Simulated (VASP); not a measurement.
# LiMg (P-3m1) in VASP: single point with PBEsol

Aim: the single point of LiMg with PBEsol.

Program: VASP 6.6.1. These are calculated values, not measurements. Logs are shortened: lines on timing, memory, paths and dates and some standing lists are left out, and cuts for length are marked.

## Step 1: The cell of the first run

The structure is trigonal, space group P-3m1 (No. 164). Conventional cell: a = 3.136 Å, b = 3.136 Å, c = 10.117 Å, α = 90.00°, β = 90.00°, γ = 120.00°. Within 4.1 Å of Li (site symmetry 3m) lie 3 Mg at 3.08 Å and 9 Li at 3.10 to 3.14 Å. Mg (site symmetry 3m) has 3 Li at 3.08 Å and 9 Mg at 3.14 to 3.18 Å within 4.1 Å.

## Step 2: Single point, PBEsol

The input, INCAR:

```
SYSTEM = LiMg
PREC = Accurate
ENCUT = 520
EDIFF = 1E-6
ISMEAR = -1
SIGMA = 0.15
LREAL = .False.
LASPH = .True.
NELM = 80
ALGO = Normal
ISIF = 2
LWAVE = .False.
LCHARG = .False.
GGA = PS
NBANDS = 13
```

The input, KPOINTS:

```
Automatic mesh
0
Gamma
  8 8 3
  0 0 0
```

The input, POSCAR:

```
LiMg
1.0
    3.1362200000      0.0000000000      0.0000000000
   -1.5681100000      2.7160460000      0.0000000000
    0.0000000000      0.0000000000     10.1172250000
Li Mg
2 2
Direct
    0.6666666667      0.3333333333      0.6243860000
    0.3333333333      0.6666666667      0.3756140000
    0.3333333333      0.6666666667      0.8707790000
    0.6666666667      0.3333333333      0.1292210000
```

Potentials or basis: VASP PAW PBE potentials, release 64 (Li_sv, Mg).

Started as:

```console
cat potpaw_PBE.64/Li_sv/POTCAR potpaw_PBE.64/Mg/POTCAR > POTCAR
mpirun -np 1 vasp_std > vasp.out
```

OUTCAR:

```text
SYSTEM = LiMg
   PREC = Accurate
   ENCUT = 520
   EDIFF = 1E-6
   ISMEAR = -1
   LREAL = .False.
   LASPH = .True.
   NELM = 80
   ISIF = 2
   GGA = PS

 ion  position               nearest neighbor table
   1  0.667  0.333  0.624-   3 3.08   3 3.08   3 3.08
   2  0.333  0.667  0.376-   4 3.08   4 3.08   4 3.08
   3  0.333  0.667  0.871-   1 3.08   1 3.08   1 3.08   4 3.18   4 3.18   4 3.18
   4  0.667  0.333  0.129-   2 3.08   2 3.08   2 3.08   3 3.18   3 3.18   3 3.18

  LATTYP: Found a hexagonal cell.
 ALAT       =     3.1362200000
 C/A-ratio  =     3.2259296223

  Lattice vectors:

 A1 = (   3.1362200000,   0.0000000000,   0.0000000000)
 A2 = (  -1.5681100000,   2.7160460000,   0.0000000000)
 A3 = (   0.0000000000,   0.0000000000,  10.1172250000)

Analysis of symmetry for initial positions (statically):
=====================================================================
 Subroutine PRICEL returns:
 Original cell was already a primitive cell.

 Routine SETGRP: Setting up the symmetry group for a
 hexagonal supercell.

 Subroutine GETGRP returns: Found 12 space group operations
 (whereof 12 operations were pure point group operations)
 out of a pool of 24 trial point group operations.

The static configuration has the point symmetry D_3d.

Analysis of symmetry for dynamics (positions and initial velocities):
=====================================================================
 Subroutine PRICEL returns:
 Original cell was already a primitive cell.

 Routine SETGRP: Setting up the symmetry group for a
 hexagonal supercell.

 Subroutine GETGRP returns: Found 12 space group operations
 (whereof 12 operations were pure point group operations)
 out of a pool of 24 trial point group operations.

The dynamic configuration has the point symmetry D_3d.

 Subroutine INISYM returns: Found 12 space group operations
 (whereof 12 operations are pure point group operations),
 and found     1 'primitive' translations

----------------------------------------------------------------------------------------

                                     Primitive cell

  volume of cell :      86.1797

  direct lattice vectors                    reciprocal lattice vectors
     3.136220000  0.000000000  0.000000000     0.318855182  0.184091138  0.000000000
    -1.568110000  2.716046000  0.000000000     0.000000000  0.368182277  0.000000000
     0.000000000  0.000000000 10.117225000     0.000000000  0.000000000  0.098841332

  length of vectors
     3.136220000  3.136219834 10.117225000     0.368182257  0.368182277  0.098841332

  position of ions in fractional coordinates (direct lattice)
     0.666666667  0.333333333  0.624386000
     0.333333333  0.666666667  0.375614000
     0.333333333  0.666666667  0.870779000
     0.666666667  0.333333333  0.129221000

  ion indices of the primitive-cell ions
   primitive index   ion index
                 1           1
                 2           2
                 3           3
                 4           4

----------------------------------------------------------------------------------------

 KPOINTS: Automatic mesh

Automatic generation of k-mesh.
 Grid dimensions read from file:
 generate k-points for:    8    8    3

 Generating k-lattice:

  Cartesian coordinates                     Fractional coordinates (reciprocal lattice)
     0.039856898  0.023011392  0.000000000     0.125000000  0.000000000  0.000000000
     0.000000000  0.046022785  0.000000000     0.000000000  0.125000000  0.000000000
     0.000000000  0.000000000  0.032947111     0.000000000  0.000000000  0.333333333

  Length of vectors
     0.046022782  0.046022785  0.032947111

  Shift w.r.t. Gamma in fractional coordinates (k-lattice)
     0.000000000  0.000000000  0.000000000

 Subroutine IBZKPT returns following result:
 ===========================================

 Found     25 irreducible k-points:

 Following reciprocal coordinates:
            Coordinates               Weight
  0.000000  0.000000  0.000000      1.000000
  0.125000 -0.000000  0.000000      6.000000
  0.250000 -0.000000  0.000000      6.000000
  0.375000 -0.000000  0.000000      6.000000
  0.500000 -0.000000  0.000000      3.000000
  0.125000  0.125000  0.000000      6.000000
[... 16 lines left out ...]
 -0.125000  0.500000  0.333333     12.000000
  0.250000  0.250000  0.333333     12.000000
   k-points           NKPTS =     25   k-points in BZ     NKDIM =     25   number of bands    NBANDS=     13
   number of dos      NEDOS =    301   number of ions     NIONS =      4
   total plane-waves  NPLWV =  46080
   dimension x,y,z NGX =    24 NGY =   24 NGZ =   80
   dimension x,y,z NGXF=    48 NGYF=   48 NGZF=  160
   ions per type =               2   2
   NGX,Y,Z   is equivalent  to a cutoff of  12.72, 12.72, 13.15 a.u.
   NGXF,Y,Z  is equivalent  to a cutoff of  25.44, 25.44, 26.29 a.u.
 SYSTEM =  LiMg
   PREC   = accura    normal or accurate (medium, high low for compatibility)
   ISTART =      0    job   : 0-new  1-cont  2-samecut
   ICHARG =      2    charge: 1-file 2-atom 10-const
   ISPIN  =      1    spin polarized calculation?
   LNONCOLLINEAR =      F non collinear calculations
   LSORBIT =      F    spin-orbit coupling
   LASPH  =      T    aspherical Exc in radial PAW
   ENCUT  =  520.0 eV  38.22 Ry    6.18 a.u.   5.83  5.83 18.81*2*pi/ulx,y,z
   NELM   =     80;   NELMIN=  2; NELMDL= -5     # of ELM steps
   EDIFF  = 0.1E-05   stopping-criterion for ELM
   LREAL  =      F    real-space projection
   EDIFFG = 0.1E-04   stopping-criterion for IOM
   NSW    =      0    number of steps for IOM
   IBRION =     -1    ionic relax: 0-MD 1-quasi-New 2-CG
   NFREE  =      0    steps in history (QN), initial steepest desc. (CG)
   ISIF   =      2    stress and relaxation
   ISYM   =      2    0-nonsym 1-usesym 2-fastsym
   POTIM  = 0.5000    time-step for ionic-motion
   TEBEG  =    0.0;   TEEND  =   0.0 temperature during run
   PSTRESS=    0.0 pullay stress
   NELECT =      10.0000    total number of electrons
   NUPDOWN=      -1.0000    fix difference up-down
   EMIN   =  10.00;   EMAX   =-10.00  energy-range for DOS
   EFERMI =   0.00;   METHOD = LEGACY
   ISMEAR =    -1;   SIGMA  =   0.15  broadening in eV -4-tet -1-fermi 0-gaus
   EFERMI_NEDOS =   21; number of points for ismear=-14 and -15
   IALGO  =     38    algorithm
   IMIX   =      4    mixing-type and parameters
     AMIX     =   0.40;   BMIX     =  1.00
     AMIX_MAG =   1.60;   BMIX_MAG =  1.00
  volume/ion in A,a.u.               =      21.54       145.39
  Fermi-wavevector in a.u.,A,eV,Ry     =   0.798497  1.508940  8.675034  0.637597
  Thomas-Fermi vector in A             =   1.905419
   LORBIT       =      0    0 simple, 1 ext, 2 COOP (PROOUT), +10 PAW based schemes
   GGA     = PS    functional components
   LHFCALC =     F    Hartree Fock is set to
   AEXX    =    0.0000 exact exchange contribution
   IVDW    =     0    specifies the selected vdW correction
   LEPSILON=     F    determine dielectric tensor
   LRPA    =     F    only Hartree local field effects (RPA)
 non-spin polarized calculation
  energy-cutoff  :      520.00
  volume of cell :       86.18
 maximum number of plane-waves:      2336
 NGX is ok and might be reduce to    24
   NGX = 11   NGY = 11   NGZ = 37

 number of electron      10.0000000 magnetization

 Free energy of the ion-electron system (eV)
  ---------------------------------------------------
  ext. energy  EPLUGINS =         0.00000000
  ---------------------------------------------------
  free energy    TOTEN  =        -7.52768587 eV

  energy without entropy =       -7.40224041  energy(sigma->0) =       -7.46496314

 E-fermi :   1.5867     XC(G=0):  -7.8297

 val. band max:        1.5639144917   @ k =   0.3750   0.1250   0.3333
 cond. band min:       1.6433479648   @ k =  -0.1250   0.5000   0.3333
 fundamental gap:      0.0794334731
 Fermi energy:         1.5866994384

 k-point     1 :       0.0000    0.0000    0.0000
  band No.  band energies     occupation
      1     -44.2893      2.00000
      2     -44.2813      2.00000
      3      -4.6803      2.00000
      4      -2.8435      2.00000
      5      -1.4016      2.00000
      6       0.9067      1.97873
      7       2.6032      0.00228
      8       8.1392      0.00000
      9       8.5480      0.00000
     10      13.1924      0.00000
     11      13.1924      0.00000
     12      13.3781      0.00000
     13      13.3781      0.00000

 k-point     2 :       0.1250   -0.0000    0.0000
  band No.  band energies     occupation
      1     -44.2876      2.00000
      2     -44.2801      2.00000
      3      -4.3655      2.00000
      4      -2.5417      2.00000
      5      -1.1544      2.00000
      6       1.2046      1.85482
      7       2.8173      0.00055
      8       8.3262      0.00000
      9       8.6611      0.00000
     10      10.0234      0.00000
     11      11.3886      0.00000
     12      11.6654      0.00000
     13      12.0271      0.00000

 k-point     3 :       0.2500   -0.0000    0.0000
  band No.  band energies     occupation
      1     -44.2835      2.00000
      2     -44.2775      2.00000
      3      -3.4282      2.00000
      4      -1.6459      2.00000
      5      -0.4160      2.00000
      6       2.0947      0.06542
      7       3.3722      0.00001
      8       6.3980      0.00000
      9       7.6137      0.00000
     10       8.1651      0.00000
     11       9.3129      0.00000
     12       9.9527      0.00000
     13      10.3308      0.00000
[... 305 lines left out ...]
 k-point    23 :      -0.1250    0.5000    0.3333
  band No.  band energies     occupation
      1     -44.2771      2.00000
      2     -44.2745      2.00000
      3      -0.6694      2.00000
      4       0.7220      1.99375
      5       1.6433      0.81338
      6       2.0753      0.07413
      7       3.4578      0.00001
      8       3.6403      0.00000
      9       5.0311      0.00000
     10       5.9308      0.00000
     11       6.6035      0.00000
     12       7.4468      0.00000
     13       7.8636      0.00000

 k-point    24 :       0.2500    0.2500    0.3333
  band No.  band energies     occupation
      1     -44.2771      2.00000
      2     -44.2745      2.00000
      3      -0.9656      2.00000
      4       0.4727      1.99881
      5       2.0332      0.09700
      6       2.9712      0.00020
      7       3.6969      0.00000
      8       4.2884      0.00000
      9       4.8799      0.00000
     10       5.1852      0.00000
     11       6.5928      0.00000
     12       6.9223      0.00000
     13       7.2832      0.00000

 [... further k-points ...]

------------------------ aborting loop because EDIFF is reached ----------------------------------------

  FORCE on cell =-STRESS in cart. coord.  units (eV):
  Direction    XX          YY          ZZ          XY          YZ          ZX
  --------------------------------------------------------------------------------------
  -------------------------------------------------------------------------------------
  Total       -0.0357332     -0.0357332     -0.3115866      0.0000000      0.0000000      0.0000000
  in kB       -0.6643197     -0.6643196     -5.7927437      0.0000000      0.0000000      0.0000000
  external PRESSURE =      -2.3737943 kB  Pullay stress =       0.0000000 kB

 VOLUME and BASIS-vectors are now :
 -----------------------------------------------------------------------------
  energy-cutoff  :      520.00
  volume of cell :       86.18
      direct lattice vectors                 reciprocal lattice vectors
     3.136220000  0.000000000  0.000000000     0.318855182  0.184091138  0.000000000
    -1.568110000  2.716046000  0.000000000     0.000000000  0.368182277  0.000000000
     0.000000000  0.000000000 10.117225000     0.000000000  0.000000000  0.098841332

 POSITION                                       TOTAL-FORCE (eV/Angst)
 -----------------------------------------------------------------------------------
      1.56811      0.90535      6.31705         0.000000     -0.000000     -0.000589
     -0.00000      1.81070      3.80017        -0.000000      0.000000      0.000589
     -0.00000      1.81070      8.80987         0.000000      0.000000      0.025556
      1.56811      0.90535      1.30736         0.000000     -0.000000     -0.025556
 -----------------------------------------------------------------------------------
    total drift:                                0.000000      0.000000     -0.000000

  FREE ENERGIE OF THE ION-ELECTRON SYSTEM (eV)
  ---------------------------------------------------
  free  energy   TOTEN  =        -7.5276858745 eV

  energy  without entropy=       -7.4022404070  energy(sigma->0) =       -7.46496314
```

Run time: 9.6 s. Hardware: 1 thread of Intel Xeon 6975P-C (Granite Rapids), shared host; peak memory 0.2 GiB.

What came out:

* Free energy: -7.5277 eV
* Largest force: 0.026 eV/Å
* Band gap on the k mesh: zero (band 5 reaches 2.40 eV, above the bottom of band 6 at 0.07 eV)

Forces in eV/Å, atoms in the order of the input:
```
Li   0.000  0.000 -0.001
Li   0.000  0.000  0.001
Mg   0.000  0.000  0.026
Mg   0.000  0.000 -0.026
```

Levels at points of the mesh, in eV from the Fermi level:
```
           k point  band 3  band 4  band 5  band 6  band 7  band 8
(0.00, 0.00, 0.00)   -6.27   -4.43   -2.99   -0.68    1.02    6.55
(0.50, 0.00, 0.00)   -1.48   -1.29   -0.08   -0.02    1.30    1.75
```

Caveat: the cutoff is under 1.25 times the usual one of these potentials, so pressure, stress and relaxed cells hold a basis-set (Pulay) error; the PAW data sets were made with another functional, which shifts forces and pressure a little.
